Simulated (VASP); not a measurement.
## Input and output of a VASP PBE single-point calculation on RbMgF3 (strained database structure)

INCAR

```
LCHARG = .FALSE.
NSW = 0
ISIF = 2
ENCUT = 520
EDIFF = 1E-7
ISMEAR = -1
NBANDS = 24
LASPH = .TRUE.
NELM = 120
LWAVE = .FALSE.
SIGMA = 0.02
GGA = PE
IBRION = -1
PREC = Accurate
LREAL = .FALSE.
```

KPOINTS

```
KPOINTS created by Atomic Simulation Environment
0
Gamma
6 6 6
0 0 0
```

KPOINTS_OPT

```
special points
4
Reciprocal
0.0000000000 0.0000000000 0.0000000000 1
0.0000000000 0.5000000000 0.0000000000 1
0.5000000000 0.5000000000 0.0000000000 1
0.5000000000 0.5000000000 0.5000000000 1
```

POSCAR

```
Rb Mg F
 1.0000000000000000
     4.0593820841000001    0.0000000000000000    0.0000000000000000
     0.0000000000000000    4.2461136599999998    0.0000000000000000
     0.0000000000000000    0.0000000000000000    4.0593820841000001
 Rb  Mg  F
   1   1   3
Cartesian
  0.0000000000000000  0.0000000000000000  0.0000000000000000
  2.0296910420500001  2.1230568299999999  2.0296910420500001
  0.0000000000000000  2.1230568299999999  2.0296910420500001
  2.0296910420500001  0.0000000000000000  2.0296910420500001
  2.0296910420500001  2.1230568299999999  0.0000000000000000
```

VASP ran with the recommended PBE PAW datasets (32 valence electrons in the cell).

Command

```
mpirun -np 1 vasp_std
```

OSZICAR

```
N       E                     dE             d eps       ncg     rms          rms(c)
DAV:   1     0.176823427861E+03    0.17682E+03   -0.17204E+04  1920   0.127E+03
DAV:   2    -0.175854994804E+02   -0.19441E+03   -0.18781E+03  2600   0.281E+02
DAV:   3    -0.262440608374E+02   -0.86586E+01   -0.86301E+01  2552   0.570E+01
DAV:   4    -0.264221929286E+02   -0.17813E+00   -0.17812E+00  2608   0.720E+00
DAV:   5    -0.264235640126E+02   -0.13711E-02   -0.13711E-02  2576   0.504E-01    0.922E+00
DAV:   6    -0.241028154297E+02    0.23207E+01   -0.72564E+00  2280   0.222E+01    0.451E+00
DAV:   7    -0.241132181618E+02   -0.10403E-01   -0.45265E-01  2200   0.393E+00    0.230E+00
DAV:   8    -0.241098357125E+02    0.33824E-02   -0.57940E-02  2416   0.217E+00    0.582E-01
DAV:   9    -0.241108154049E+02   -0.97969E-03   -0.11652E-02  2392   0.794E-01    0.135E-01
DAV:  10    -0.241112548174E+02   -0.43941E-03   -0.88722E-04  2392   0.186E-01    0.282E-02
DAV:  11    -0.241113190977E+02   -0.64280E-04   -0.72408E-05  2592   0.577E-02    0.156E-02
DAV:  12    -0.241113203100E+02   -0.12122E-05   -0.22122E-06  2392   0.116E-02    0.737E-03
DAV:  13    -0.241113220618E+02   -0.17518E-05   -0.18668E-06  2128   0.103E-02    0.578E-04
DAV:  14    -0.241113221431E+02   -0.81283E-07   -0.32993E-08  1824   0.129E-03
   1 F= -.24111322E+02 E0= -.24111322E+02  d E =-.421756E-12
       N       E                     dE             ncg
DAV:   1     0.261688354884E+04   -0.34221E+04      192
DAV:   2     0.182944137833E+04   -0.78744E+03      248
DAV:   3     0.179450090763E+04   -0.34940E+02      248
DAV:   4     0.179386104321E+04   -0.63986E+00      256
DAV:   5     0.179385742112E+04   -0.36221E-02      256
DAV:   6     0.179385735754E+04   -0.63588E-04      280
DAV:   7     0.179385735745E+04   -0.81637E-07      240
```

From OUTCAR

```
k-points           NKPTS =     40   k-points in BZ     NKDIM =     40   number of bands    NBANDS=     24

   NELECT =      32.0000    total number of electrons

   dimension x,y,z NGX =    30 NGY =   32 NGZ =   30
   dimension x,y,z NGXF=    60 NGYF=   64 NGZF=   60

  energy-cutoff  :      520.00
  volume of cell :       69.97
      direct lattice vectors                 reciprocal lattice vectors
     4.059382084  0.000000000  0.000000000     0.246342911  0.000000000  0.000000000
     0.000000000  4.246113660  0.000000000     0.000000000  0.235509475  0.000000000
     0.000000000  0.000000000  4.059382084     0.000000000  0.000000000  0.246342911

 k-points in reciprocal lattice and weights: KPOINTS created by Atomic Simulation Env
   0.00000000  0.00000000  0.00000000       0.005
   0.16666667  0.00000000  0.00000000       0.019
   0.33333333  0.00000000  0.00000000       0.019
   0.50000000  0.00000000  0.00000000       0.009
   0.00000000  0.16666667  0.00000000       0.009
   0.16666667  0.16666667  0.00000000       0.037
   0.33333333  0.16666667  0.00000000       0.037
   0.50000000  0.16666667  0.00000000       0.019
   ...

 E-fermi :  -1.2097

 k-point     1 :       0.0000    0.0000    0.0000
  band No.  band energies     occupation
      1     -23.9259      2.00000
      2     -21.5284      2.00000
      3     -21.1281      2.00000
      4     -20.9580      2.00000
      5      -8.1004      2.00000
      6      -8.0142      2.00000
      7      -8.0142      2.00000
      8      -3.8543      2.00000
      9      -3.8543      2.00000
     10      -3.6730      2.00000
     11      -2.3428      2.00000
     12      -2.2437      2.00000
     13      -2.2437      2.00000
     14      -1.9353      2.00000
     15      -1.8944      2.00000
     16      -1.8944      2.00000
     17       5.2209      0.00000
     18       7.9168      0.00000
     19       8.1277      0.00000
     20      10.4610      0.00000
     21      10.4610      0.00000
     22      10.8468      0.00000
     23      11.5800      0.00000
     24      13.9970      0.00000

 k-point     2 :       0.1667    0.0000    0.0000
  band No.  band energies     occupation
      1     -23.9035      2.00000
      2     -21.5125      2.00000
      3     -21.1535      2.00000
      4     -20.9683      2.00000
      5      -8.0623      2.00000
      6      -8.0186      2.00000
      7      -7.9769      2.00000
      8      -3.8724      2.00000
      9      -3.8411      2.00000
     10      -3.6782      2.00000
     11      -2.3915      2.00000
     12      -2.3237      2.00000
     13      -2.3088      2.00000
     14      -2.1284      2.00000
     15      -1.9907      2.00000
     16      -1.9576      2.00000
     17       5.7184      0.00000
     18       8.2555      0.00000
     19       8.4451      0.00000
     20      10.5312      0.00000
     21      10.6325      0.00000
     22      10.9538      0.00000
     23      11.5675      0.00000
     24      14.1402      0.00000

 k-point     3 :       0.3333    0.0000    0.0000
  band No.  band energies     occupation
      1     -23.8572      2.00000
      2     -21.4734      2.00000
      3     -21.2206      2.00000
      4     -20.9812      2.00000
      5      -8.0269      2.00000
      6      -7.9828      2.00000
      7      -7.8990      2.00000
      8      -3.8731      2.00000
      9      -3.8238      2.00000
     10      -3.7063      2.00000
     11      -2.6608      2.00000
     12      -2.4515      2.00000
     13      -2.4107      2.00000
     14      -2.4037      2.00000
     15      -2.1213      2.00000
     16      -2.1027      2.00000
     17       6.9060      0.00000
     18       8.8399      0.00000
     19       8.9923      0.00000
     20      10.6587      0.00000
     21      11.0634      0.00000
     22      11.1535      0.00000
     23      11.8144      0.00000
     24      14.4602      0.00000

 k-point     4 :       0.5000    0.0000    0.0000
  band No.  band energies     occupation
      1     -23.8332      2.00000
      2     -21.4453      2.00000
      3     -21.2661      2.00000
      4     -20.9849      2.00000
      5      -8.0309      2.00000
      6      -7.9412      2.00000
      7      -7.8583      2.00000
      8      -3.8423      2.00000
      9      -3.8217      2.00000
     10      -3.7309      2.00000
     11      -2.9079      2.00000
     12      -2.4736      2.00000
     13      -2.4496      2.00000
     14      -2.4364      2.00000
     15      -2.2081      2.00000
     16      -2.1939      2.00000
     17       8.1661      0.00000
     18       8.2931      0.00000
     19       9.2314      0.00000
     20      10.7167      0.00000
     21      11.2460      0.00000
     22      11.3589      0.00000
     23      13.4529      0.00000
     24      13.5189      0.00000

 k-point     5 :       0.0000    0.1667    0.0000
  band No.  band energies     occupation
      1     -23.9077      2.00000
      2     -21.5363      2.00000
      3     -21.1273      2.00000
      4     -20.9719      2.00000
      5      -8.0766      2.00000
      6      -7.9857      2.00000
      7      -7.9857      2.00000
      8      -3.8669      2.00000
      9      -3.8669      2.00000
     10      -3.6673      2.00000
     11      -2.3895      2.00000
     12      -2.2681      2.00000
     13      -2.2681      2.00000
     14      -2.1824      2.00000
     15      -1.9452      2.00000
     16      -1.9452      2.00000
     17       5.6896      0.00000
     18       8.1401      0.00000
     19       8.4284      0.00000
     20      10.6087      0.00000
     21      10.6087      0.00000
     22      10.9885      0.00000
     23      11.5156      0.00000
     24      14.0818      0.00000

 k-point     6 :       0.1667    0.1667    0.0000
  band No.  band energies     occupation
      1     -23.8871      2.00000
      2     -21.5161      2.00000
      3     -21.1526      2.00000
      4     -20.9826      2.00000
      5      -8.0854      2.00000
      6      -7.9776      2.00000
      7      -7.9498      2.00000
      8      -4.0188      2.00000
      9      -3.8401      2.00000
     10      -3.5203      2.00000
     11      -2.5229      2.00000
     12      -2.3907      2.00000
     13      -2.3398      2.00000
     14      -2.2499      2.00000
     15      -2.0131      2.00000
     16      -1.9325      2.00000
     17       6.1281      0.00000
     18       8.4466      0.00000
     19       8.7561      0.00000
     20      10.5669      0.00000
     21      10.7283      0.00000
     22      11.0903      0.00000
     23      11.6021      0.00000
     24      13.7472      0.00000

 k-point     7 :       0.3333    0.1667    0.0000
  band No.  band energies     occupation
      1     -23.8448      2.00000
      2     -21.4642      2.00000
      3     -21.2229      2.00000
      4     -20.9966      2.00000
      5      -8.0840      2.00000
      6      -7.9811      2.00000
      7      -7.8752      2.00000
      8      -4.1491      2.00000
      9      -3.7898      2.00000
     10      -3.3816      2.00000
     11      -2.8914      2.00000
     12      -2.5415      2.00000
     13      -2.4595      2.00000
     14      -2.2527      2.00000
     15      -2.1686      2.00000
     16      -2.0214      2.00000
     17       7.2048      0.00000
     18       8.9514      0.00000
     19       9.3569      0.00000
     20      10.5509      0.00000
     21      11.0349      0.00000
     22      11.2648      0.00000
     23      11.9288      0.00000
     24      13.6056      0.00000

 k-point     8 :       0.5000    0.1667    0.0000
  band No.  band energies     occupation
      1     -23.8231      2.00000
      2     -21.4226      2.00000
      3     -21.2770      2.00000
      4     -21.0013      2.00000
      5      -8.0715      2.00000
      6      -7.9955      2.00000
      7      -7.8362      2.00000
      8      -4.1755      2.00000
      9      -3.7682      2.00000
     10      -3.3410      2.00000
     11      -3.0896      2.00000
     12      -2.5742      2.00000
     13      -2.4965      2.00000
     14      -2.2658      2.00000
     15      -2.2298      2.00000
     16      -2.1162      2.00000
     17       8.3807      0.00000
     18       8.4916      0.00000
     19       9.5005      0.00000
     20      10.6008      0.00000
     21      11.2568      0.00000
     22      11.3196      0.00000
     23      13.3902      0.00000
     24      13.5902      0.00000

 ...

  Total        0.5497202     -0.7398362      0.5497202      0.0000000      0.0000000      0.0000000
  in kB       12.5875384    -16.9408311     12.5875384      0.0000000      0.0000000      0.0000000
  external PRESSURE =       2.7447486 kB  Pullay stress =       0.0000000 kB

 POSITION                                       TOTAL-FORCE (eV/Angst)
 -----------------------------------------------------------------------------------
      0.00000      0.00000      0.00000         0.000000      0.000000      0.000000
      2.02969      2.12306      2.02969         0.000000      0.000000      0.000000
      0.00000      2.12306      2.02969         0.000000      0.000000      0.000000
      2.02969      0.00000      2.02969         0.000000      0.000000      0.000000
      2.02969      2.12306      0.00000         0.000000      0.000000      0.000000
 -----------------------------------------------------------------------------------
    total drift:                                0.000000      0.000000     -0.000000

  FREE ENERGIE OF THE ION-ELECTRON SYSTEM (eV)
  ---------------------------------------------------
  free  energy   TOTEN  =       -24.1113221431 eV

  energy  without entropy=      -24.1113221431  energy(sigma->0) =      -24.11132214
```

```
gap between bands v and c : 6.94 eV
least direct gap          : 7.12 eV
pressure                  : 0.3 GPa
```

Band v is the last that the valence electrons fill when counted band by band, and c is the next.

The run took about 52 s on one core of a shared host (Intel Xeon Platinum 8488C) and held 0.24 GiB at most.
